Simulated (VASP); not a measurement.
# SrLaGaO4 (I4mm) in VASP: single point with LDA

Aim: the single point of SrLaGaO4 with LDA.

All numbers are computed with VASP 6.6.1; they aren't measurements. Logs are shortened: lines on timing, memory, paths and dates and some standing lists are left out, and cuts for length are marked.

## 1. The cell of the first run

It takes space group I4mm (No. 107, tetragonal). The conventional cell has a = 3.900 Å, b = 3.900 Å, c = 12.590 Å, α = 90.00°, β = 90.00°, γ = 90.00°. Within 3.3 Å of Sr (site symmetry 4mm) lie 9 O at 2.43 to 2.78 Å and 4 Ga at 3.25 Å. La (site symmetry 4mm) has 9 O at 2.36 to 2.77 Å within 3.1 Å. Ga (site symmetry 4mm) has 6 O at 1.95 to 2.13 Å within 2.6 Å. Within 3.0 Å of O (site symmetry 2mm) lie 2 Ga at 1.95 Å and 2 La at 2.60 Å and 2 Sr at 2.69 Å and 8 O at 2.76 to 2.95 Å. Within 2.9 Å of O (site symmetry 4mm) lie 1 Ga at 2.13 Å and 1 Sr at 2.43 Å and 4 La at 2.77 Å and 4 O at 2.80 Å. O (site symmetry 4mm) has 1 Ga at 2.09 Å and 1 La at 2.36 Å and 4 Sr at 2.78 Å within 2.8 Å.

## 2. Single point, LDA

Input file INCAR:

```
  PREC = Accurate
  ENCUT = 520
  EDIFF = 1E-6
  ISMEAR = 0
  SIGMA = 0.01
  LREAL = False
  LASPH = True
  NELM = 100
  ALGO = Normal
  ISIF = 2
  LWAVE = False
  LCHARG = False
  GGA = CA
  NBANDS = 38
  LUSENCCL = False
```

Input file KPOINTS:

```
Automatic mesh
0
Gamma
  6 6 6
```

Input file POSCAR:

```
SrLaGaO4
1.0
   -1.9499330000      1.9499330000      6.2951030000
    1.9499330000     -1.9499330000      6.2951030000
    1.9499330000      1.9499330000     -6.2951030000
Sr La Ga O
1 1 1 4
Direct
    0.6417640000      0.6417640000      0.0000000000
    0.3579200000      0.3579200000      0.0000000000
    0.0045900000      0.0045900000      0.0000000000
    0.9949130000      0.4949130000      0.5000000000
    0.4949130000      0.9949130000      0.5000000000
    0.8350760000      0.8350760000      0.0000000000
    0.1708240000      0.1708240000      0.0000000000
```

Potentials or basis: VASP PAW LDA potentials, release 64 (Sr_sv, La, Ga_d, O).

Run with:

```
$ cat potpaw_LDA.64/Sr_sv/POTCAR potpaw_LDA.64/La/POTCAR potpaw_LDA.64/Ga_d/POTCAR potpaw_LDA.64/O/POTCAR > POTCAR
$ mpirun -np 1 vasp_std > vasp.out
```

OUTCAR:

```text
PREC = Accurate
   ENCUT = 520
   EDIFF = 1E-6
   ISMEAR = 0
   LREAL = False
   LASPH = True
   NELM = 100
   ISIF = 2
   GGA = CA

 ion  position               nearest neighbor table
   1  0.642  0.642  0.000-   6 2.43   5 2.69   4 2.69   5 2.69   4 2.69   7 2.78   7 2.78   7 2.78
                             7 2.78   3 3.25   3 3.25   3 3.25   3 3.25   2 3.57   2 3.87   2 3.87
   2  0.358  0.358  0.000-   7 2.36   5 2.60   4 2.60   4 2.60   5 2.60   6 2.77   6 2.77   6 2.77
                             6 2.77   1 3.57   1 3.87   1 3.87   1 3.87   1 3.87
   3  0.005  0.005  0.000-   4 1.95   5 1.95   4 1.95   5 1.95   7 2.09   6 2.13   1 3.25   1 3.25
                             1 3.25   1 3.25
   4  0.995  0.495  0.500-   3 1.95   3 1.95   2 2.60   2 2.60   1 2.69   1 2.69
   5  0.495  0.995  0.500-   3 1.95   3 1.95   2 2.60   2 2.60   1 2.69   1 2.69
   6  0.835  0.835  0.000-   3 2.13   1 2.43   2 2.77   2 2.77   2 2.77   2 2.77
   7  0.171  0.171  0.000-   3 2.09   2 2.36   1 2.78   1 2.78   1 2.78   1 2.78

  LATTYP: Found a body centered tetragonal cell.
 ALAT       =     3.8998660000
 C/A-ratio  =     3.2283688722

  Lattice vectors:

 A1 = (  -1.9499330000,   1.9499330000,   6.2951030000)
 A2 = (   1.9499330000,  -1.9499330000,   6.2951030000)
 A3 = (   1.9499330000,   1.9499330000,  -6.2951030000)

Analysis of symmetry for initial positions (statically):
=====================================================================
 Subroutine PRICEL returns:
 Original cell was already a primitive cell.

 Routine SETGRP: Setting up the symmetry group for a
 body centered tetragonal supercell.

 Subroutine GETGRP returns: Found  8 space group operations
 (whereof  8 operations were pure point group operations)
 out of a pool of 16 trial point group operations.

The static configuration has the point symmetry C_4v.

Analysis of symmetry for dynamics (positions and initial velocities):
=====================================================================
 Subroutine PRICEL returns:
 Original cell was already a primitive cell.

 Routine SETGRP: Setting up the symmetry group for a
 body centered tetragonal supercell.

 Subroutine GETGRP returns: Found  8 space group operations
 (whereof  8 operations were pure point group operations)
 out of a pool of 16 trial point group operations.

The dynamic configuration has the point symmetry C_4v.

 Subroutine INISYM returns: Found  8 space group operations
 (whereof  8 operations are pure point group operations),
 and found     1 'primitive' translations

----------------------------------------------------------------------------------------

                                     Primitive cell

[... 109 lines left out ...]
   TEBEG  =    0.0;   TEEND  =   0.0 temperature during run
   PSTRESS=    0.0 pullay stress
   NELECT =      58.0000    total number of electrons
   NUPDOWN=      -1.0000    fix difference up-down
   EMIN   =  10.00;   EMAX   =-10.00  energy-range for DOS
   EFERMI =   0.00;   METHOD = LEGACY
   ISMEAR =     0;   SIGMA  =   0.01  broadening in eV -4-tet -1-fermi 0-gaus
   EFERMI_NEDOS =   21; number of points for ismear=-14 and -15
   IALGO  =     38    algorithm
   IMIX   =      4    mixing-type and parameters
     AMIX     =   0.40;   BMIX     =  1.00
     AMIX_MAG =   1.60;   BMIX_MAG =  1.00
  volume/ion in A,a.u.               =      13.68        92.30
  Fermi-wavevector in a.u.,A,eV,Ry     =   1.385214  2.617674 26.107088  1.918817
  Thomas-Fermi vector in A             =   2.509645
   LORBIT       =      0    0 simple, 1 ext, 2 COOP (PROOUT), +10 PAW based schemes
   GGA     = CA    functional components
   LHFCALC =     F    Hartree Fock is set to
   AEXX    =    0.0000 exact exchange contribution
   IVDW    =     0    specifies the selected vdW correction
   LEPSILON=     F    determine dielectric tensor
   LRPA    =     F    only Hartree local field effects (RPA)
 non-spin polarized calculation
 Gauss-broadening in eV      SIGMA  =   0.01
  energy-cutoff  :      520.00
  volume of cell :       95.74
 maximum number of plane-waves:      2592
 NGX is ok and might be reduce to    54
   NGX = 25   NGY = 25   NGZ = 25

 number of electron      58.0000000 magnetization

 Free energy of the ion-electron system (eV)
  ---------------------------------------------------
  ext. energy  EPLUGINS =         0.00000000
  ---------------------------------------------------
  free energy    TOTEN  =       -53.82220734 eV

  energy without entropy =      -53.82220734  energy(sigma->0) =      -53.82220734

 E-fermi :   4.2819     XC(G=0): -11.4783

 val. band max:        4.2250893162   @ k =  -0.1667   0.1667   0.1667
 cond. band min:       7.4627362306   @ k =   0.5000   0.5000   0.5000
 fundamental gap:      3.2376469145
 Fermi energy:         4.2819034663

 k-point     1 :       0.0000    0.0000    0.0000
  band No.  band energies     occupation
      1     -27.7677      2.00000
      2     -25.6743      2.00000
      3     -13.5045      2.00000
      4     -12.0270      2.00000
      5     -11.6673      2.00000
      6     -11.2221      2.00000
[... 973 lines left out ...]
     37       9.1487      0.00000
     38       9.5368      0.00000

 [... further k-points ...]

------------------------ aborting loop because EDIFF is reached ----------------------------------------

  FORCE on cell =-STRESS in cart. coord.  units (eV):
  Direction    XX          YY          ZZ          XY          YZ          ZX
  --------------------------------------------------------------------------------------
  -------------------------------------------------------------------------------------
  Total       -5.6455512     -5.6455512     -5.7125905      0.0000000      0.0000000      0.0000000
  in kB      -94.4745261    -94.4745261    -95.5963847      0.0000000      0.0000000      0.0000000
  external PRESSURE =     -94.8484790 kB  Pullay stress =       0.0000000 kB

 VOLUME and BASIS-vectors are now :
 -----------------------------------------------------------------------------
  energy-cutoff  :      520.00
  volume of cell :       95.74
      direct lattice vectors                 reciprocal lattice vectors
    -1.949933000  1.949933000  6.295103000     0.000000000  0.256419067  0.079426818
     1.949933000 -1.949933000  6.295103000     0.256419067  0.000000000  0.079426818
     1.949933000  1.949933000 -6.295103000     0.256419067  0.256419067  0.000000000

 POSITION                                       TOTAL-FORCE (eV/Angst)
 -----------------------------------------------------------------------------------
      0.00000      0.00000      8.07994         0.000000      0.000000     -0.058530
      0.00000      0.00000      4.50629         0.000000      0.000000      0.199715
      0.00000      0.00000      0.05779         0.000000      0.000000      0.058625
      0.00000      1.94993      6.23106         0.000000     -0.000000     -0.081240
      1.94993      0.00000      6.23106        -0.000000      0.000000     -0.081240
      0.00000      0.00000     10.51378         0.000000      0.000000      0.166063
      0.00000      0.00000      2.15071         0.000000      0.000000     -0.203392
 -----------------------------------------------------------------------------------
    total drift:                                0.000001      0.000001      0.000027

  FREE ENERGIE OF THE ION-ELECTRON SYSTEM (eV)
  ---------------------------------------------------
  free  energy   TOTEN  =       -53.8222073372 eV

  energy  without entropy=      -53.8222073372  energy(sigma->0) =      -53.82220734
```

OSZICAR:

```text
N       E                     dE             d eps       ncg     rms          rms(c)
DAV:   1     0.637199613830E+03    0.63720E+03   -0.26359E+04  2650   0.242E+03
DAV:   2     0.838270830813E+02   -0.55337E+03   -0.49755E+03  2486   0.507E+02
DAV:   3    -0.479805152728E+02   -0.13181E+03   -0.12290E+03  2908   0.208E+02
DAV:   4    -0.595517075663E+02   -0.11571E+02   -0.11524E+02  3712   0.633E+01
DAV:   5    -0.601418832742E+02   -0.59018E+00   -0.58969E+00  4024   0.123E+01    0.205E+01
DAV:   6    -0.541328322351E+02    0.60091E+01   -0.45042E+01  4040   0.468E+01    0.186E+01
DAV:   7    -0.539376577256E+02    0.19517E+00   -0.34456E+00  3588   0.126E+01    0.992E+00
DAV:   8    -0.538275497070E+02    0.11011E+00   -0.49234E-01  3560   0.519E+00    0.193E+00
DAV:   9    -0.538217493380E+02    0.58004E-02   -0.79509E-02  4000   0.187E+00    0.384E-01
DAV:  10    -0.538223273319E+02   -0.57799E-03   -0.13564E-02  3776   0.670E-01    0.189E-01
DAV:  11    -0.538223037693E+02    0.23563E-04   -0.44803E-03  3648   0.415E-01    0.927E-02
DAV:  12    -0.538222127334E+02    0.91036E-04   -0.68103E-04  3696   0.185E-01    0.389E-02
DAV:  13    -0.538222173309E+02   -0.45975E-05   -0.47115E-04  3728   0.126E-01    0.263E-02
DAV:  14    -0.538222080098E+02    0.93210E-05   -0.70249E-05  3456   0.561E-02    0.128E-02
DAV:  15    -0.538222074404E+02    0.56944E-06   -0.12353E-05  3160   0.190E-02    0.354E-03
DAV:  16    -0.538222073372E+02    0.10321E-06   -0.13099E-06  1944   0.891E-03
   1 F= -.53822207E+02 E0= -.53822207E+02  d E =-.100154E-17
```

Run time: 1.7 min. Hardware: 1 × NVIDIA H100 80GB with 1 thread of AMD EPYC 7R13 (Zen 3), shared host; peak memory 1.5 GiB.

Results:

| Item | Value |
| --- | --- |
| Free energy | -53.8222 eV |
| Pressure | -9.5 GPa |
| Largest force | 0.203 eV/Å |
| Band gap on the k mesh | 3.24 eV (least direct gap 3.45 eV) |

Forces in eV/Å, atoms in the order of the input:
```
Sr   0.000  0.000 -0.059
La   0.000  0.000  0.200
Ga   0.000  0.000  0.059
O    0.000  0.000 -0.081
O    0.000  0.000 -0.081
O    0.000  0.000  0.166
O    0.000  0.000 -0.203
```

Caveat: the cell stands under tension; spin-orbit coupling is left out, which moves the levels of the heavy elements.
